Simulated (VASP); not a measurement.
# TaRu (Cmmm) in VASP: single point with r2SCAN

Aim: the single point of TaRu with r2SCAN.

Program: VASP 6.6.1. These are calculated values, not measurements. Logs are shortened: lines on timing, memory, paths and dates and some standing lists are left out, and cuts for length are marked.

### Step 1. The cell of the first run

The structure is orthorhombic, space group Cmmm (No. 65). The conventional cell has a = 3.308 Å, b = 4.683 Å, c = 4.162 Å, α = 90.00°, β = 90.00°, γ = 90.00°. Ta (site symmetry mmm) has 8 Ru at 2.66 to 3.13 Å and 6 Ta at 2.87 to 3.31 Å within 3.5 Å. Within 3.5 Å of Ru (site symmetry mmm) lie 8 Ta at 2.66 to 3.13 Å and 6 Ru at 2.87 to 3.31 Å.

### Step 2. Single point, r2SCAN

Contents of POSCAR:

```
TaRu
1.0
    1.6541220000     -2.3416130000      0.0000000000
    1.6541220000      2.3416130000      0.0000000000
    0.0000000000      0.0000000000      4.1624230000
Ta Ru
1 1
Direct
    0.5000000000      0.5000000000      0.5000000000
    0.0000000000      0.0000000000      0.0000000000
```

Contents of INCAR.step1:

```
SYSTEM = TaRu
PREC = Accurate
ENCUT = 550
ISMEAR = -1
SIGMA = 0.1
LREAL = .False.
LASPH = .True.
NELM = 120
NBANDS = 20
GGA = PE
ALGO = Normal
EDIFF = 1E-5
LWAVE = .True.
LCHARG = .False.
GGA_COMPAT = .False.
```

Contents of INCAR.step2:

```
SYSTEM = TaRu
PREC = Accurate
ENCUT = 550
EDIFF = 1E-6
ISMEAR = -1
SIGMA = 0.1
LREAL = .False.
LASPH = .True.
NELM = 120
ALGO = Normal
ISIF = 2
LWAVE = .False.
LCHARG = .False.
METAGGA = R2SCAN
LMIXTAU = .True.
NBANDS = 20
ISTART = 1
GGA_COMPAT = .False.
```

Contents of KPOINTS:

```
Automatic mesh
0
Gamma
  3 3 2
  0 0 0
```

Potentials or basis: VASP PAW PBE potentials, release 64 (Ta_pv, Ru_pv).

Launch:

```bash
cat potpaw_PBE.64/Ta_pv/POTCAR potpaw_PBE.64/Ru_pv/POTCAR > POTCAR
cp INCAR.step1 INCAR
mpirun -np 1 vasp_std > vasp.out
cp INCAR.step2 INCAR
mpirun -np 1 vasp_std > vasp.out
```

OUTCAR:

```text
SYSTEM = TaRu
   PREC = Accurate
   ENCUT = 550
   EDIFF = 1E-6
   ISMEAR = -1
   LREAL = .False.
   LASPH = .True.
   NELM = 120
   ISIF = 2
   METAGGA = R2SCAN
   ISTART = 1

 ion  position               nearest neighbor table
   1  0.500  0.500  0.500-   2 2.66   2 2.66   2 2.66   2 2.66   2 3.13   2 3.13   2 3.13   2 3.13

   2  0.000  0.000  0.000-   1 2.66   1 2.66   1 2.66   1 2.66   1 3.13   1 3.13   1 3.13   1 3.13

  LATTYP: Found a base centered orthorhombic cell.
 ALAT       =     3.3082440000
 B/A-ratio  =     1.4156229105
 C/A-ratio  =     1.2581970979

  Lattice vectors:

 A1 = (   1.6541220000,  -2.3416130000,   0.0000000000)
 A2 = (   1.6541220000,   2.3416130000,   0.0000000000)
 A3 = (   0.0000000000,   0.0000000000,   4.1624230000)

Analysis of symmetry for initial positions (statically):
=====================================================================
 Subroutine PRICEL returns:
 Original cell was already a primitive cell.

 Routine SETGRP: Setting up the symmetry group for a
 base centered orthorhombic supercell.

 Subroutine GETGRP returns: Found  8 space group operations
 (whereof  8 operations were pure point group operations)
 out of a pool of  8 trial point group operations.

The static configuration has the point symmetry D_2h.

Analysis of symmetry for dynamics (positions and initial velocities):
=====================================================================
 Subroutine PRICEL returns:
 Original cell was already a primitive cell.

 Routine SETGRP: Setting up the symmetry group for a
 base centered orthorhombic supercell.

 Subroutine GETGRP returns: Found  8 space group operations
 (whereof  8 operations were pure point group operations)
 out of a pool of  8 trial point group operations.

The dynamic configuration has the point symmetry D_2h.

 Subroutine INISYM returns: Found  8 space group operations
 (whereof  8 operations are pure point group operations),
 and found     1 'primitive' translations

----------------------------------------------------------------------------------------

                                     Primitive cell

  volume of cell :      32.2447

  direct lattice vectors                    reciprocal lattice vectors
     1.654122000 -2.341613000  0.000000000     0.302275165 -0.213528025  0.000000000
     1.654122000  2.341613000  0.000000000     0.302275165  0.213528025  0.000000000
     0.000000000  0.000000000  4.162423000     0.000000000  0.000000000  0.240244684

  length of vectors
     2.866927106  2.866927106  4.162423000     0.370087142  0.370087142  0.240244684

  position of ions in fractional coordinates (direct lattice)
     0.500000000  0.500000000  0.500000000
     0.000000000  0.000000000  0.000000000

  ion indices of the primitive-cell ions
   primitive index   ion index
                 1           1
                 2           2

----------------------------------------------------------------------------------------

 KPOINTS: Automatic mesh

Automatic generation of k-mesh.
 Grid dimensions read from file:
 generate k-points for:    3    3    2

 Generating k-lattice:

  Cartesian coordinates                     Fractional coordinates (reciprocal lattice)
     0.100758388 -0.071176008  0.000000000     0.333333333  0.000000000  0.000000000
     0.100758388  0.071176008  0.000000000     0.000000000  0.333333333  0.000000000
     0.000000000  0.000000000  0.120122342     0.000000000  0.000000000  0.500000000

  Length of vectors
     0.123362381  0.123362381  0.120122342

  Shift w.r.t. Gamma in fractional coordinates (k-lattice)
     0.000000000  0.000000000  0.000000000

 Subroutine IBZKPT returns following result:
 ===========================================

 Found      8 irreducible k-points:

 Following reciprocal coordinates:
            Coordinates               Weight
  0.000000  0.000000  0.000000      1.000000
  0.333333  0.000000  0.000000      4.000000
  0.333333  0.333333  0.000000      2.000000
 -0.333333  0.333333  0.000000      2.000000
  0.000000  0.000000  0.500000      1.000000
  0.333333  0.000000  0.500000      4.000000
  0.333333  0.333333  0.500000      2.000000
 -0.333333  0.333333  0.500000      2.000000
   k-points           NKPTS =      8   k-points in BZ     NKDIM =      8   number of bands    NBANDS=     20
   number of dos      NEDOS =    301   number of ions     NIONS =      2
   total plane-waves  NPLWV =  18432
   dimension x,y,z NGX =    24 NGY =   24 NGZ =   32
   dimension x,y,z NGXF=    48 NGYF=   48 NGZF=   64
   ions per type =               1   1
   NGX,Y,Z   is equivalent  to a cutoff of  13.92, 13.92, 12.78 a.u.
   NGXF,Y,Z  is equivalent  to a cutoff of  27.83, 27.83, 25.56 a.u.
 SYSTEM =  TaRu
   PREC   = accura    normal or accurate (medium, high low for compatibility)
   ISTART =      1    job   : 0-new  1-cont  2-samecut
   ICHARG =      0    charge: 1-file 2-atom 10-const
   ISPIN  =      1    spin polarized calculation?
   LNONCOLLINEAR =      F non collinear calculations
   LSORBIT =      F    spin-orbit coupling
   LASPH  =      T    aspherical Exc in radial PAW
   ENCUT  =  550.0 eV  40.42 Ry    6.36 a.u.   5.48  5.48  7.96*2*pi/ulx,y,z
   NELM   =    120;   NELMIN=  2; NELMDL=  0     # of ELM steps
   EDIFF  = 0.1E-05   stopping-criterion for ELM
   LREAL  =      F    real-space projection
   EDIFFG = 0.1E-04   stopping-criterion for IOM
   NSW    =      0    number of steps for IOM
   IBRION =     -1    ionic relax: 0-MD 1-quasi-New 2-CG
   NFREE  =      0    steps in history (QN), initial steepest desc. (CG)
   ISIF   =      2    stress and relaxation
   ISYM   =      2    0-nonsym 1-usesym 2-fastsym
   POTIM  = 0.5000    time-step for ionic-motion
   TEBEG  =    0.0;   TEEND  =   0.0 temperature during run
   PSTRESS=    0.0 pullay stress
   NELECT =      25.0000    total number of electrons
   NUPDOWN=      -1.0000    fix difference up-down
   EMIN   =  10.00;   EMAX   =-10.00  energy-range for DOS
   EFERMI =   0.00;   METHOD = LEGACY
   ISMEAR =    -1;   SIGMA  =   0.10  broadening in eV -4-tet -1-fermi 0-gaus
   EFERMI_NEDOS =   21; number of points for ismear=-14 and -15
   IALGO  =     38    algorithm
   IMIX   =      4    mixing-type and parameters
     AMIX     =   0.40;   BMIX     =  1.00
     AMIX_MAG =   1.60;   BMIX_MAG =  1.00
  volume/ion in A,a.u.               =      16.12       108.80
  Fermi-wavevector in a.u.,A,eV,Ry     =   1.503956  2.842065 30.774807  2.261884
  Thomas-Fermi vector in A             =   2.614999
   LORBIT       =      0    0 simple, 1 ext, 2 COOP (PROOUT), +10 PAW based schemes
   METAGGA = R2SCAN    functional components
   LHFCALC =     F    Hartree Fock is set to
   AEXX    =    0.0000 exact exchange contribution
   IVDW    =     0    specifies the selected vdW correction
   LEPSILON=     F    determine dielectric tensor
   LRPA    =     F    only Hartree local field effects (RPA)
 non-spin polarized calculation
  energy-cutoff  :      550.00
  volume of cell :       32.24
 maximum number of plane-waves:       957
 NGX is ok and might be reduce to    24
   NGX = 11   NGY = 11   NGZ = 15

 number of electron      24.9999997 magnetization

 Free energy of the ion-electron system (eV)
  ---------------------------------------------------
  ext. energy  EPLUGINS =         0.00000000
  ---------------------------------------------------
  free energy    TOTEN  =       -74.32891043 eV

  energy without entropy =      -74.26175702  energy(sigma->0) =      -74.29533372

 E-fermi :   8.4303     XC(G=0): -14.3496

 val. band max:        8.3634132124   @ k =   0.0000   0.0000   0.0000
 cond. band min:       8.7426553150   @ k =   0.0000   0.0000   0.5000
 fundamental gap:      0.3792421026
 Fermi energy:         8.4303002596

 k-point     1 :       0.0000    0.0000    0.0000
  band No.  band energies     occupation
      1     -35.4833      2.00000
      2     -35.2939      2.00000
      3     -35.0967      2.00000
      4     -27.2853      2.00000
      5     -26.8725      2.00000
      6     -26.7602      2.00000
      7      -0.0448      2.00000
      8       2.9601      2.00000
      9       4.8446      2.00000
     10       5.7939      2.00000
     11       6.9837      2.00000
     12       8.2615      1.68797
     13       8.3634      1.32250
     14       9.6979      0.00001
     15      11.0585      0.00000
     16      12.3063      0.00000
     17      12.4786      0.00000
     18      14.7146      0.00000
     19      17.5986      0.00000
     20      19.4139      0.00000

 k-point     2 :       0.3333    0.0000    0.0000
  band No.  band energies     occupation
      1     -35.4710      2.00000
      2     -35.4300      2.00000
      3     -35.1761      2.00000
      4     -27.4918      2.00000
      5     -27.2647      2.00000
      6     -26.8451      2.00000
      7       2.8675      2.00000
      8       4.6482      2.00000
      9       5.4115      2.00000
     10       5.6156      2.00000
     11       6.5896      2.00000
     12       6.9191      2.00000
     13       8.1800      1.84874
     14       8.7839      0.05663
     15      11.2146      0.00000
     16      11.9353      0.00000
     17      12.4876      0.00000
     18      17.5352      0.00000
     19      17.6032      0.00000
     20      19.4192      0.00000

 k-point     3 :       0.3333    0.3333    0.0000
  band No.  band energies     occupation
      1     -35.4688      2.00000
      2     -35.3990      2.00000
      3     -35.3920      2.00000
      4     -27.5073      2.00000
      5     -27.3616      2.00000
      6     -27.2069      2.00000
      7       4.1664      2.00000
      8       4.4475      2.00000
      9       4.6674      2.00000
     10       4.9899      2.00000
     11       6.3156      2.00000
     12       9.3025      0.00033
     13       9.9604      0.00000
     14       9.9966      0.00000
     15      11.2208      0.00000
     16      11.6573      0.00000
     17      13.2346      0.00000
     18      16.9143      0.00000
     19      17.4756      0.00000
     20      17.6019      0.00000

 k-point     4 :      -0.3333    0.3333    0.0000
  band No.  band energies     occupation
      1     -35.4206      2.00000
      2     -35.4198      2.00000
      3     -35.3970      2.00000
      4     -27.5233      2.00000
      5     -27.1829      2.00000
      6     -27.1732      2.00000
      7       2.7616      2.00000
      8       3.5093      2.00000
      9       4.2025      2.00000
     10       4.6192      2.00000
     11       6.8661      2.00000
     12       8.1380      1.89791
     13       9.9173      0.00000
     14      11.2216      0.00000
     15      11.5148      0.00000
     16      12.1913      0.00000
     17      14.1043      0.00000
     18      17.5986      0.00000
     19      18.2249      0.00000
     20      19.0950      0.00000

 k-point     5 :       0.0000    0.0000    0.5000
  band No.  band energies     occupation
      1     -35.4520      2.00000
      2     -35.2883      2.00000
      3     -35.0965      2.00000
      4     -27.3777      2.00000
      5     -26.8924      2.00000
      6     -26.7594      2.00000
      7       2.0755      2.00000
      8       3.1742      2.00000
      9       5.5529      2.00000
     10       6.6593      2.00000
     11       7.1367      2.00000
     12       7.4986      1.99982
     13       7.9267      1.98709
     14       8.1844      1.84241
     15       8.7427      0.08429
     16      10.9888      0.00000
     17      11.2542      0.00000
     18      11.9987      0.00000
     19      17.5986      0.00000
     20      19.4173      0.00000

 k-point     6 :       0.3333    0.0000    0.5000
  band No.  band energies     occupation
      1     -35.4865      2.00000
      2     -35.4415      2.00000
      3     -35.1769      2.00000
      4     -27.4595      2.00000
      5     -27.2504      2.00000
      6     -26.8355      2.00000
      7       3.0159      2.00000
      8       3.5306      2.00000
      9       5.3674      2.00000
     10       5.7353      2.00000
     11       7.0385      2.00000
     12       7.5455      1.99971
     13       8.3407      1.42038
     14       9.4363      0.00009
     15      12.0231      0.00000
     16      12.0270      0.00000
     17      12.7290      0.00000
     18      13.3240      0.00000
     19      17.5986      0.00000
     20      19.4108      0.00000

 k-point     7 :       0.3333    0.3333    0.5000
  band No.  band energies     occupation
      1     -35.4840      2.00000
      2     -35.4157      2.00000
      3     -35.3897      2.00000
      4     -27.5125      2.00000
      5     -27.3257      2.00000
      6     -27.1825      2.00000
      7       4.6635      2.00000
      8       4.9204      2.00000
      9       5.1299      2.00000
     10       5.1589      2.00000
     11       5.7119      2.00000
     12       6.6603      2.00000
     13       9.4989      0.00005
     14      10.3016      0.00000
     15      11.3423      0.00000
     16      12.2635      0.00000
     17      16.3155      0.00000
     18      17.0485      0.00000
     19      17.5984      0.00000
     20      19.2687      0.00000

 k-point     8 :      -0.3333    0.3333    0.5000
  band No.  band energies     occupation
      1     -35.4130      2.00000
      2     -35.4023      2.00000
      3     -35.3955      2.00000
      4     -27.5266      2.00000
      5     -27.2356      2.00000
      6     -27.2066      2.00000
      7       4.4169      2.00000
      8       4.7889      2.00000
      9       5.2328      2.00000
     10       5.4638      2.00000
     11       6.5775      2.00000
     12       7.2673      1.99998
     13       7.9140      1.98861
     14       9.8789      0.00000
     15      10.2002      0.00000
     16      12.0825      0.00000
     17      12.2169      0.00000
     18      13.8463      0.00000
     19      17.5985      0.00000
     20      19.4157      0.00000

------------------------ aborting loop because EDIFF is reached ----------------------------------------

  FORCE on cell =-STRESS in cart. coord.  units (eV):
  Direction    XX          YY          ZZ          XY          YZ          ZX
  --------------------------------------------------------------------------------------
  -------------------------------------------------------------------------------------
  Total        1.0920306     -1.3401670     -1.4613474      0.0000000      0.0000000      0.0000000
  in kB       54.2608391    -66.5902508    -72.6114620      0.0000000      0.0000000      0.0000000
  external PRESSURE =     -28.3136246 kB  Pullay stress =       0.0000000 kB

 VOLUME and BASIS-vectors are now :
 -----------------------------------------------------------------------------
  energy-cutoff  :      550.00
  volume of cell :       32.24
      direct lattice vectors                 reciprocal lattice vectors
     1.654122000 -2.341613000  0.000000000     0.302275165 -0.213528025  0.000000000
     1.654122000  2.341613000  0.000000000     0.302275165  0.213528025  0.000000000
     0.000000000  0.000000000  4.162423000     0.000000000  0.000000000  0.240244684

 POSITION                                       TOTAL-FORCE (eV/Angst)
 -----------------------------------------------------------------------------------
      1.65412      0.00000      2.08121         0.000000      0.000000      0.000000
      0.00000      0.00000      0.00000        -0.000000     -0.000000      0.000000
 -----------------------------------------------------------------------------------
    total drift:                                0.000000     -0.000000      0.000000

  FREE ENERGIE OF THE ION-ELECTRON SYSTEM (eV)
  ---------------------------------------------------
  free  energy   TOTEN  =       -74.3289104273 eV

  energy  without entropy=      -74.2617570206  energy(sigma->0) =      -74.29533372
```

It took 44 s on 1 thread of Intel Xeon 8481C, shared host; peak memory 0.15 GiB.

What came out:

| Quantity | Value |
| --- | --- |
| Free energy | -74.3289 eV |
| Pressure | -2.8 GPa |
| Band gap on the k mesh | zero (an odd number of electrons rules out a gap without spin polarisation) |

Levels at points of the mesh, in eV from the Fermi level:
| k point | band 9 | band 10 | band 11 | band 12 | band 13 | band 14 | band 15 | band 16 | band 17 | band 18 |
| --- | --- | --- | --- | --- | --- | --- | --- | --- | --- | --- |
| (0.00, 0.00, 0.00) | -3.59 | -2.64 | -1.45 | -0.17 | -0.07 | 1.27 | 2.63 | 3.88 | 4.05 | 6.28 |
| (0.00, 0.00, 0.50) | -2.88 | -1.77 | -1.29 | -0.93 | -0.50 | -0.25 | 0.31 | 2.56 | 2.82 | 3.57 |

Caveat: the k points lie up to 0.78 Å⁻¹ apart, too coarse for converged energies and pressures of a metal; the PAW data sets were made with another functional, which shifts forces and pressure a little; spin-orbit coupling is left out, which moves the levels of the heavy elements.

The gap in the log of VASP goes by the Fermi energy; the results here count the filled bands.